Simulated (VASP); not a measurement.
# Li7BeSi4 (a cell with a defect) in VASP: single point with PBEsol

Aim: the single point of Li7BeSi4 (a cell with a defect) with PBEsol.

Program: VASP 6.6.1. These are calculated values, not measurements. Logs are shortened: lines on timing, memory, paths and dates and some standing lists are left out, and cuts for length are marked.

## 1. The cell of the first run

The cell holds a defect, 12 atoms: a = 13.250 Å, b = 6.625 Å, c = 6.625 Å, α = 38.26°, β = 38.26°, γ = 38.26°.

## 2. Single point, PBEsol

INCAR

```
PREC = Accurate ; ENCUT = 650
EDIFF = 1E-6 ; ISMEAR = -1
SIGMA = 0.1 ; LREAL = False
LASPH = True ; NELM = 120
ALGO = Normal ; ISIF = 2
LWAVE = False ; LCHARG = False
GGA = PS ; NBANDS = 32
GGA_COMPAT = False
```

KPOINTS

```
Automatic mesh
0
Gamma
  2 4 4
```

POSCAR

```
Li7BeSi4
1.0
    4.3419384014      2.5068193048     12.2648580000
   -2.1709694014      1.2534100000      6.1324290000
    0.0000002007     -2.5068196524      6.1324290000
Be Li Si
1 7 4
Direct
    0.1955483422      0.3805704006      0.3805704006
    0.3138792919      0.6533656457      0.6533656457
    0.3964907533      0.7937210805      0.7937210805
    0.1070906420      0.2048098351      0.2048098351
    0.6757081690      0.3570321874      0.3570321874
    0.8294744658      0.6255724640      0.6255724640
    0.8932229339      0.7923347918      0.7923347918
    0.6001223149      0.2062248339      0.2062248339
    0.0477881034      0.0382881150      0.0382881150
    0.4710189751      0.9318253630      0.9318253630
    0.5063649232      0.0837877168      0.0837877168
    0.9632910852      0.9324675662      0.9324675662
```

Potentials or basis: VASP PAW PBE potentials, release 64 (Be, Li_sv, Si).

On the command line:

```console
> cat potpaw_PBE.64/Be/POTCAR potpaw_PBE.64/Li_sv/POTCAR potpaw_PBE.64/Si/POTCAR > POTCAR
> mpirun -np 1 vasp_std > vasp.out
```

OUTCAR:

```text
PREC = Accurate
   ENCUT = 650
   EDIFF = 1E-6
   ISMEAR = -1
   LREAL = False
   LASPH = True
   NELM = 120
   ISIF = 2
   GGA = PS

 ion  position               nearest neighbor table
   1  0.196  0.381  0.381-  11 2.31   9 2.45   9 2.45
   2  0.314  0.653  0.653-  12 2.61  10 2.67  10 2.67   9 2.72
   3  0.396  0.794  0.794-  10 2.61   9 2.68  11 2.72  11 2.72
   4  0.107  0.205  0.205-  12 2.73  12 2.73  10 2.75   9 2.77
   5  0.676  0.357  0.357-  11 2.69  11 2.69   9 2.74
   6  0.829  0.626  0.626-  12 2.56  12 2.56  10 2.64
   7  0.893  0.792  0.792-  12 2.58   9 2.86   9 2.86
   8  0.600  0.206  0.206-  11 2.66  12 2.74  10 2.75  10 2.75
   9  0.048  0.038  0.038-  12 2.34   1 2.45   1 2.45   3 2.68   2 2.72   5 2.74   4 2.77   7 2.86
                             7 2.86
  10  0.471  0.932  0.932-  11 2.31   3 2.61   6 2.64   2 2.67   2 2.67   4 2.75   8 2.75   8 2.75

  11  0.506  0.084  0.084-  10 2.31   1 2.31   8 2.66   5 2.69   5 2.69   3 2.72   3 2.72
  12  0.963  0.932  0.932-   9 2.34   6 2.56   6 2.56   7 2.58   2 2.61   4 2.73   4 2.73   8 2.74

  LATTYP: Found a base centered monoclinic cell.
 ALAT       =    12.5184218170
 B/A-ratio  =     0.3468439766
 C/A-ratio  =     0.6007512788
 COS(beta)  =    -0.2002504263

  Lattice vectors:

 A1 = (  -2.1709694014,   1.2534100000,   6.1324290000)
 A2 = (   0.0000002007,  -2.5068196524,   6.1324290000)
 A3 = (   6.5129076021,   3.7602289572,   0.0000000000)

Analysis of symmetry for initial positions (statically):
=====================================================================
 Subroutine PRICEL returns:
 Original cell was already a primitive cell.

 Routine SETGRP: Setting up the symmetry group for a
 base centered monoclinic supercell.

 Subroutine GETGRP returns: Found  2 space group operations
 (whereof  2 operations were pure point group operations)
 out of a pool of  4 trial point group operations.

The static configuration has the point symmetry C_1h.

Analysis of symmetry for dynamics (positions and initial velocities):
=====================================================================
 Subroutine PRICEL returns:
 Original cell was already a primitive cell.

 Routine SETGRP: Setting up the symmetry group for a
 base centered monoclinic supercell.

 Subroutine GETGRP returns: Found  2 space group operations
 (whereof  2 operations were pure point group operations)
[... 140 lines left out ...]
   PSTRESS=    0.0 pullay stress
   NELECT =      39.0000    total number of electrons
   NUPDOWN=      -1.0000    fix difference up-down
   EMIN   =  10.00;   EMAX   =-10.00  energy-range for DOS
   EFERMI =   0.00;   METHOD = LEGACY
   ISMEAR =    -1;   SIGMA  =   0.10  broadening in eV -4-tet -1-fermi 0-gaus
   EFERMI_NEDOS =   21; number of points for ismear=-14 and -15
   IALGO  =     38    algorithm
   IMIX   =      4    mixing-type and parameters
     AMIX     =   0.40;   BMIX     =  1.00
     AMIX_MAG =   1.60;   BMIX_MAG =  1.00
  volume/ion in A,a.u.               =      16.69       112.61
  Fermi-wavevector in a.u.,A,eV,Ry     =   0.948949  1.793253 12.252102  0.900504
  Thomas-Fermi vector in A             =   2.077186
   LORBIT       =      0    0 simple, 1 ext, 2 COOP (PROOUT), +10 PAW based schemes
   GGA     = PS    functional components
   LHFCALC =     F    Hartree Fock is set to
   AEXX    =    0.0000 exact exchange contribution
   IVDW    =     0    specifies the selected vdW correction
   LEPSILON=     F    determine dielectric tensor
   LRPA    =     F    only Hartree local field effects (RPA)
 non-spin polarized calculation
  energy-cutoff  :      650.00
  volume of cell :      200.24
 maximum number of plane-waves:      7556
 NGX is ok and might be reduce to   112
   NGX = 55   NGY = 27   NGZ = 27

 number of electron      39.0000002 magnetization

 Free energy of the ion-electron system (eV)
  ---------------------------------------------------
  ext. energy  EPLUGINS =         0.00000000
  ---------------------------------------------------
  free energy    TOTEN  =       -42.15299542 eV

  energy without entropy =      -42.05963730  energy(sigma->0) =      -42.10631636

 E-fermi :   3.1725     XC(G=0):  -8.5500

 val. band max:        3.1311941831   @ k =  -0.0000  -0.2500   0.2500
 cond. band min:       3.1881728782   @ k =   0.0000   0.5000  -0.0000
 fundamental gap:      0.0569786951
 Fermi energy:         3.1725319402

 k-point     1 :       0.0000    0.0000    0.0000
  band No.  band energies     occupation
      1     -42.5828      2.00000
      2     -42.2557      2.00000
      3     -42.2222      2.00000
      4     -42.2023      2.00000
      5     -42.1914      2.00000
      6     -42.1889      2.00000
[... 465 lines left out ...]
     30       7.5524      0.00000
     31       7.5948      0.00000
 [bands above 31 left out]

------------------------ aborting loop because EDIFF is reached ----------------------------------------

  FORCE on cell =-STRESS in cart. coord.  units (eV):
  Direction    XX          YY          ZZ          XY          YZ          ZX
  --------------------------------------------------------------------------------------
  -------------------------------------------------------------------------------------
  Total       -4.0050101     -5.0966789     -0.2984464      0.9454129     -0.0184002     -0.0318702
  in kB      -32.0445110    -40.7790684     -2.3879016      7.5643486     -0.1472218     -0.2549971
  external PRESSURE =     -25.0704937 kB  Pullay stress =       0.0000000 kB

 VOLUME and BASIS-vectors are now :
 -----------------------------------------------------------------------------
  energy-cutoff  :      650.00
  volume of cell :      200.24
      direct lattice vectors                 reciprocal lattice vectors
     4.341938401  2.506819305 12.264858000     0.115155940  0.066485313  0.027177920
    -2.170969401  1.253410000  6.132429000    -0.230311860  0.132970590  0.054355841
     0.000000201 -2.506819652  6.132429000    -0.000000021 -0.265941216  0.054355841

 POSITION                                       TOTAL-FORCE (eV/Angst)
 -----------------------------------------------------------------------------------
      0.02285      0.01319      7.06601        -0.016768     -0.009681     -0.005164
     -0.05559     -0.03210     11.86312        -0.002743     -0.001584      0.001926
     -0.00161     -0.00093     14.59778        -0.000284     -0.000164      0.002471
      0.02035      0.01175      3.82542        -0.001885     -0.001088     -0.004775
      2.15878      1.24637     12.66641         0.006127      0.003537      0.001969
      2.24343      1.29524     17.84594        -0.000260     -0.000150      0.006728
      2.15818      1.24603     20.67313         0.004918      0.002839      0.000003
      2.15799      1.24591      9.88973        -0.000084     -0.000048     -0.002805
      0.12437      0.07181      1.05571         0.002200      0.001270      0.003786
      0.02217      0.01280     17.20569         0.000356      0.000205     -0.006802
      2.01670      1.16435      7.23814         0.008264      0.004771      0.006910
      2.15819      1.24603     23.25121         0.000159      0.000092     -0.004247
 -----------------------------------------------------------------------------------
    total drift:                               -0.000149     -0.000086      0.000214

  FREE ENERGIE OF THE ION-ELECTRON SYSTEM (eV)
  ---------------------------------------------------
  free  energy   TOTEN  =       -42.1529954185 eV

  energy  without entropy=      -42.0596373048  energy(sigma->0) =      -42.10631636
```

OSZICAR:

```text
N       E                     dE             d eps       ncg     rms          rms(c)
DAV:   1     0.206524679057E+03    0.20652E+03   -0.17351E+04   896   0.134E+03
DAV:   2    -0.601513521571E+01   -0.21254E+03   -0.19975E+03   928   0.322E+02
DAV:   3    -0.365829734056E+02   -0.30568E+02   -0.30163E+02  1496   0.763E+01
DAV:   4    -0.422616459775E+02   -0.56787E+01   -0.56120E+01  1568   0.372E+01
DAV:   5    -0.428109437253E+02   -0.54930E+00   -0.54918E+00  1400   0.841E+00    0.602E+00
DAV:   6    -0.422440592564E+02    0.56688E+00   -0.99905E-01  1168   0.446E+00    0.342E+00
DAV:   7    -0.421526975374E+02    0.91362E-01   -0.43714E-01  1256   0.220E+00    0.106E+00
DAV:   8    -0.421526146862E+02    0.82851E-04   -0.10422E-01  1288   0.129E+00    0.366E-01
DAV:   9    -0.421529662475E+02   -0.35156E-03   -0.77947E-03  1344   0.413E-01    0.248E-01
DAV:  10    -0.421529722786E+02   -0.60311E-05   -0.61184E-04  1232   0.127E-01    0.823E-02
DAV:  11    -0.421529947799E+02   -0.22501E-04   -0.21241E-04  1328   0.703E-02    0.239E-02
DAV:  12    -0.421529937881E+02    0.99175E-06   -0.24275E-05  1296   0.242E-02    0.134E-02
DAV:  13    -0.421529950694E+02   -0.12813E-05   -0.42936E-06  1160   0.105E-02    0.333E-03
DAV:  14    -0.421529954185E+02   -0.34908E-06   -0.61995E-07   784   0.473E-03
   1 F= -.42152995E+02 E0= -.42106316E+02  d E =-.933581E-01
```

stdout:

```text
POSCAR found type information on POSCAR BeLiSi
 POSCAR found :  3 types and      12 ions
 scaLAPACK will be used
 -----------------------------------------------------------------------------
|                                                                             |
|                                                                             |
|     You enforced a specific xc type in the INCAR file but a different       |
[... 21 lines left out ...]
|                                                                             |
 -----------------------------------------------------------------------------

 POSCAR, INCAR and KPOINTS ok, starting setup
 FFT: planning ... GRIDC
 FFT: planning ... GRID_SOFT
 FFT: planning ... GRID
 WAVECAR not read
 entering main loop
```

Run time: 4.8 min. Hardware: 1 thread of Intel Xeon Platinum 8488C (Sapphire Rapids), shared host; peak memory 0.77 GiB.

Results:

```yaml
Free_energy: -42.1530 eV
Pressure: -2.5 GPa
Largest_force: 0.020 eV/Å
Band_gap_on_the_k_mesh: zero (an odd number of electrons rules out a gap without spin polarisation)
```

Forces in eV/Å, atoms in the order of the input:
```
Be  -0.017 -0.010 -0.005
Li  -0.003 -0.002  0.002
Li   0.000  0.000  0.002
Li  -0.002 -0.001 -0.005
Li   0.006  0.004  0.002
Li   0.000  0.000  0.007
Li   0.005  0.003  0.000
Li   0.000  0.000 -0.003
Si   0.002  0.001  0.004
Si   0.000  0.000 -0.007
Si   0.008  0.005  0.007
Si   0.000  0.000 -0.004
```

Stress tensor (GPa, compression positive):
```
-3.20  0.76 -0.03
 0.76 -4.08 -0.01
-0.03 -0.01 -0.24
```

Levels at points of the mesh, in eV from the Fermi level:
| k point | band 17 | band 18 | band 19 | band 20 | band 21 | band 22 |
| --- | --- | --- | --- | --- | --- | --- |
| (0.00, 0.00, 0.00) | -0.75 | -0.71 | -0.12 | 0.60 | 1.04 | 1.41 |
| (0.50, 0.00, 0.00) | -1.21 | -0.48 | -0.24 | 0.28 | 0.77 | 0.91 |
| (0.00, 0.50, 0.00) | -1.96 | -1.45 | -1.18 | 0.02 | 0.75 | 0.92 |
| (0.50, 0.50, 0.00) | -2.13 | -1.52 | -1.04 | -0.45 | -0.25 | 1.60 |
| (0.00, 0.50, 0.50) | -0.86 | -0.85 | 0.53 | 0.60 | 0.92 | 1.55 |
| (0.50, 0.50, 0.50) | -1.45 | -0.58 | -0.17 | 0.79 | 0.88 | 1.20 |

Caveat: the k points lie up to 0.43 Å⁻¹ apart, too coarse for converged energies and pressures of a metal; the PAW data sets were made with another functional, which shifts forces and pressure a little.
